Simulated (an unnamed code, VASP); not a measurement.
# Cross-check of Cu2O (Cuprite) between VASP and the unnamed code, part 2 of 3

One calculation is typed for both programs; each brings its own data sets. How far apart do they land? The cell is taken from a series of runs on this material, whose earlier steps may have relaxed, scaled, displaced or heated it; both programs get it as it stands.

VASP 6.6.1 and the unnamed code.

So far: Set-up; VASP: zone-centre phonons, PBEsol.

## (2) VASP: zone-centre phonons, PBEsol (continued)

Level of this step: PBEsol, no spin polarisation; plane waves and PAW (O, Cu) (VASP).

From OUTCAR (step 2):

```text
ion  position               nearest neighbor table
   1  0.000  0.000  0.000-   3 1.82   4 1.82   5 1.82   6 1.82
   2  0.500  0.500  0.500-   3 1.82   4 1.82   5 1.82   6 1.82
   3  0.250  0.250  0.250-   1 1.82   2 1.82
   4  0.250  0.750  0.750-   1 1.82   2 1.82
   5  0.750  0.750  0.250-   1 1.82   2 1.82
   6  0.750  0.250  0.750-   1 1.82   2 1.82

  LATTYP: Found a simple cubic cell.
 ALAT       =     4.1937459251

 Subroutine GETGRP returns: Found 48 space group operations
 (whereof 24 operations were pure point group operations)

The static configuration has the point symmetry T_d .
 The point group associated with its full space group is O_h .

 Found     35 irreducible k-points:

   k-points           NKPTS =     35   k-points in BZ     NKDIM =     35   number of bands    NBANDS=     34

   dimension x,y,z NGX =    36 NGY =   36 NGZ =   36
   dimension x,y,z NGXF=    72 NGYF=   72 NGZF=   72

   ENCUT  =  600.0 eV  44.10 Ry    6.64 a.u.   8.38  8.38  8.38*2*pi/ulx,y,z

   NELECT =      56.0000    total number of electrons

 k-points in reciprocal lattice and weights: Automatic mesh
   0.00000000  0.00000000  0.00000000       0.002
   0.12500000  0.00000000  0.00000000       0.012
   0.25000000  0.00000000  0.00000000       0.012
   0.37500000  0.00000000  0.00000000       0.012
   0.50000000  0.00000000  0.00000000       0.006
   0.12500000  0.12500000  0.00000000       0.023
   0.25000000  0.12500000  0.00000000       0.047
   0.37500000  0.12500000  0.00000000       0.047
   0.50000000  0.12500000  0.00000000       0.023
[...]
0.50000000  0.50000000  0.37500000       0.012
   0.50000000  0.50000000  0.50000000       0.002

 average (electrostatic) potential at core
       1 -71.6931       2 -71.6931       3 -65.5369       4 -65.5369       5 -65.5369
       6 -65.5369

  Total        1.6951420      1.6951420      1.6951420     -0.0000000      0.0000000      0.0000000
  in kB       36.8222503     36.8222503     36.8222503     -0.0000000      0.0000000      0.0000000
  external PRESSURE =      36.8222503 kB  Pullay stress =       0.0000000 kB

  energy-cutoff  :      600.00
  volume of cell :       73.76
[...]
2    -0.37846     0.86406    -0.37846
    3     0.37846    -0.37846     0.86406

 Eigenvectors and eigenvalues of the dynamical matrix
 ----------------------------------------------------

   1 f  =   20.515769 THz   128.904376 2PiTHz  684.332380 cm-1    84.846363 meV
             X         Y         Z           dx          dy          dz
      0.000000  0.000000  0.000000     0.345399    0.499246    0.102900
      2.096873  2.096873  2.096873     0.345399    0.499246    0.102900
      1.048436  1.048436  1.048436    -0.218889   -0.223706   -0.211297
      1.048436  3.145309  3.145309     0.045565   -0.072011   -0.059602
      3.145309  3.145309  1.048436    -0.173697   -0.178514    0.159661
      3.145309  1.048436  3.145309     0.000373   -0.026819    0.007966

   2 f  =   20.515769 THz   128.904376 2PiTHz  684.332380 cm-1    84.846363 meV
             X         Y         Z           dx          dy          dz
      0.000000  0.000000  0.000000     0.416403   -0.204652   -0.404798
      2.096873  2.096873  2.096873     0.416403   -0.204652   -0.404798
      1.048436  1.048436  1.048436     0.029354    0.048799    0.055066
      1.048436  3.145309  3.145309    -0.238309    0.231679    0.237945
      3.145309  3.145309  1.048436    -0.148428   -0.128983    0.148065
      3.145309  1.048436  3.145309    -0.060527    0.053897   -0.034814

   3 f  =   20.515769 THz   128.904376 2PiTHz  684.332380 cm-1    84.846363 meV
             X         Y         Z           dx          dy          dz
      0.000000  0.000000  0.000000     0.294012   -0.296659    0.452422
      2.096873  2.096873  2.096873     0.294012   -0.296659    0.452422
      1.048436  1.048436  1.048436    -0.107973   -0.089479   -0.112933
      1.048436  3.145309  3.145309    -0.039564    0.039647    0.016193
      3.145309  3.145309  1.048436     0.090725    0.109219   -0.114096
      3.145309  1.048436  3.145309    -0.238262    0.238345   -0.243222

   4 f  =   16.722951 THz   105.073403 2PiTHz  557.817618 cm-1    69.160539 meV
             X         Y         Z           dx          dy          dz
      0.000000  0.000000  0.000000    -0.000434   -0.707107    0.000437
      2.096873  2.096873  2.096873     0.000434    0.707107   -0.000437
      1.048436  1.048436  1.048436    -0.000000    0.000000    0.000000
      1.048436  3.145309  3.145309    -0.000000   -0.000000   -0.000000
      3.145309  3.145309  1.048436     0.000000    0.000000   -0.000000
      3.145309  1.048436  3.145309    -0.000000   -0.000000    0.000000

   5 f  =   16.722951 THz   105.073403 2PiTHz  557.817618 cm-1    69.160539 meV
             X         Y         Z           dx          dy          dz
      0.000000  0.000000  0.000000     0.088621    0.000379    0.701531
      2.096873  2.096873  2.096873    -0.088621   -0.000379   -0.701531
      1.048436  1.048436  1.048436    -0.000000   -0.000000    0.000000
      1.048436  3.145309  3.145309     0.000000   -0.000000   -0.000000
      3.145309  3.145309  1.048436    -0.000000    0.000000   -0.000000
      3.145309  1.048436  3.145309    -0.000000    0.000000    0.000000

   6 f  =   16.722951 THz   105.073403 2PiTHz  557.817618 cm-1    69.160539 meV
             X         Y         Z           dx          dy          dz
      0.000000  0.000000  0.000000    -0.701531    0.000485    0.088621
      2.096873  2.096873  2.096873     0.701531   -0.000485   -0.088621
      1.048436  1.048436  1.048436    -0.000000   -0.000000    0.000000
      1.048436  3.145309  3.145309    -0.000000    0.000000    0.000000
      3.145309  3.145309  1.048436    -0.000000   -0.000000    0.000000
      3.145309  1.048436  3.145309    -0.000000    0.000000   -0.000000

   7 f  =   11.378251 THz    71.491661 2PiTHz  379.537606 cm-1    47.056645 meV
             X         Y         Z           dx          dy          dz
      0.000000  0.000000  0.000000     0.000000    0.000000   -0.000000
      2.096873  2.096873  2.096873     0.000000   -0.000000   -0.000000
      1.048436  1.048436  1.048436    -0.288675   -0.288675   -0.288675
      1.048436  3.145309  3.145309    -0.288675    0.288675    0.288675
      3.145309  3.145309  1.048436     0.288675    0.288675   -0.288675
      3.145309  1.048436  3.145309     0.288675   -0.288675    0.288675

   8 f  =    4.259969 THz    26.766173 2PiTHz  142.097261 cm-1    17.617807 meV
             X         Y         Z           dx          dy          dz
      0.000000  0.000000  0.000000    -0.049219    0.072208   -0.239281
      2.096873  2.096873  2.096873    -0.049219    0.072208   -0.239281
      1.048436  1.048436  1.048436    -0.201854   -0.388164    0.089767
      1.048436  3.145309  3.145309     0.226655   -0.261928    0.216003
      3.145309  3.145309  1.048436     0.411853    0.225543    0.030805
      3.145309  1.048436  3.145309    -0.387052    0.351779   -0.095431

   9 f  =    4.259969 THz    26.766173 2PiTHz  142.097261 cm-1    17.617807 meV
             X         Y         Z           dx          dy          dz
      0.000000  0.000000  0.000000    -0.183277    0.155388    0.084591
      2.096873  2.096873  2.096873    -0.183277    0.155388    0.084591
      1.048436  1.048436  1.048436     0.353925   -0.165705   -0.057078
      1.048436  3.145309  3.145309    -0.261573    0.304365    0.412992
      3.145309  3.145309  1.048436     0.136967   -0.382663    0.014453
      3.145309  1.048436  3.145309    -0.044615    0.087407   -0.455617

  10 f  =    4.259969 THz    26.766173 2PiTHz  142.097261 cm-1    17.617807 meV
             X         Y         Z           dx          dy          dz
      0.000000  0.000000  0.000000     0.169937    0.188500    0.021928
      2.096873  2.096873  2.096873     0.169937    0.188500    0.021928
      1.048436  1.048436  1.048436     0.227039    0.198556    0.454135
      1.048436  3.145309  3.145309    -0.312668   -0.237298    0.018281
      3.145309  3.145309  1.048436     0.170796    0.142314   -0.465184
      3.145309  1.048436  3.145309    -0.256426   -0.293540   -0.029330

  11 f  =    2.584794 THz    16.240741 2PiTHz   86.219454 cm-1    10.689845 meV
             X         Y         Z           dx          dy          dz
      0.000000  0.000000  0.000000     0.000000   -0.000000   -0.000000
      2.096873  2.096873  2.096873     0.000000   -0.000000   -0.000000
      1.048436  1.048436  1.048436     0.357943   -0.348994   -0.008949
      1.048436  3.145309  3.145309     0.357943    0.348994    0.008949
      3.145309  3.145309  1.048436    -0.357943    0.348994   -0.008949
      3.145309  1.048436  3.145309    -0.357943   -0.348994    0.008949

  12 f  =    2.584794 THz    16.240741 2PiTHz   86.219454 cm-1    10.689845 meV
             X         Y         Z           dx          dy          dz
      0.000000  0.000000  0.000000    -0.000000    0.000000   -0.000000
      2.096873  2.096873  2.096873    -0.000000    0.000000   -0.000000
      1.048436  1.048436  1.048436    -0.196325   -0.211825    0.408150
      1.048436  3.145309  3.145309    -0.196325    0.211825   -0.408150
      3.145309  3.145309  1.048436     0.196325    0.211825    0.408150
      3.145309  1.048436  3.145309     0.196325   -0.211825   -0.408150

  13 f  =    1.962044 THz    12.327887 2PiTHz   65.446750 cm-1     8.114359 meV
             X         Y         Z           dx          dy          dz
      0.000000  0.000000  0.000000    -0.000000   -0.000000   -0.000000
      2.096873  2.096873  2.096873    -0.000000   -0.000000   -0.000000
      1.048436  1.048436  1.048436    -0.275681    0.273666    0.002015
      1.048436  3.145309  3.145309     0.275681   -0.223032    0.498712
      3.145309  3.145309  1.048436    -0.225047    0.223032   -0.002015
      3.145309  1.048436  3.145309     0.225047   -0.273666   -0.498712
    [... 43 further lines ...]
      3.145309  3.145309  1.048436    -0.074595    0.465030    0.011899
      3.145309  1.048436  3.145309    -0.074909    0.465081    0.011847

 MACROSCOPIC STATIC DIELECTRIC TENSOR IONIC CONTRIBUTION
 ------------------------------------------------------
           1.109207     0.000000     0.000000
          -0.000000     1.109207     0.000000
           0.000000     0.000000     1.109207
 ------------------------------------------------------

 ELASTIC MODULI CONTR FROM IONIC RELAXATION (kBar)
 Direction    XX          YY          ZZ          XY          YZ          ZX
 --------------------------------------------------------------------------------
 XX           0.0000      0.0000      0.0000      0.0000      0.0000      0.0000
 YY           0.0000      0.0000      0.0000      0.0000      0.0000      0.0000
 ZZ           0.0000      0.0000      0.0000      0.0000      0.0000      0.0000
 XY           0.0000      0.0000      0.0000   -833.7022      0.0000      0.0000
 YZ           0.0000      0.0000      0.0000      0.0000   -833.7022      0.0000
 ZX           0.0000      0.0000      0.0000      0.0000      0.0000   -833.7022
 --------------------------------------------------------------------------------

 PIEZOELECTRIC TENSOR IONIC CONTR  for field in x, y, z        (C/m^2)
          XX          YY          ZZ          XY          YZ          ZX
  --------------------------------------------------------------------------------
  x     0.00000     0.00000     0.00000    -0.00000     0.00000     0.00000
  y     0.00000     0.00000     0.00000    -0.00000    -0.00000     0.00000
  z     0.00000     0.00000     0.00000     0.00000    -0.00000     0.00000
```

This run has no spin polarisation, so a moment on Cu, if there is one, isn't seen. With a direct gap this small, the dielectric response converges slowly with the mesh, so tensor and charges are uncertain; a mesh that holds the point of the least gap tends to give too large a tensor.

(Continued in part 3 of 3.)

[Lines on the potential files, build, host, timing and source positions are cut from VASP's logs without a mark.]

[Logs are printed without paths, hosts, clocks, repeated set-up lines and the standing remarks that a program may print on its own settings, such as how far it seeks lower states.]

[Hosts, paths, dates, database ids (printed as entryN), source tags and the programs' standing remarks are cut or masked in the printed files.]

[VASP runs that did not converge can be left out without a line of their own.]
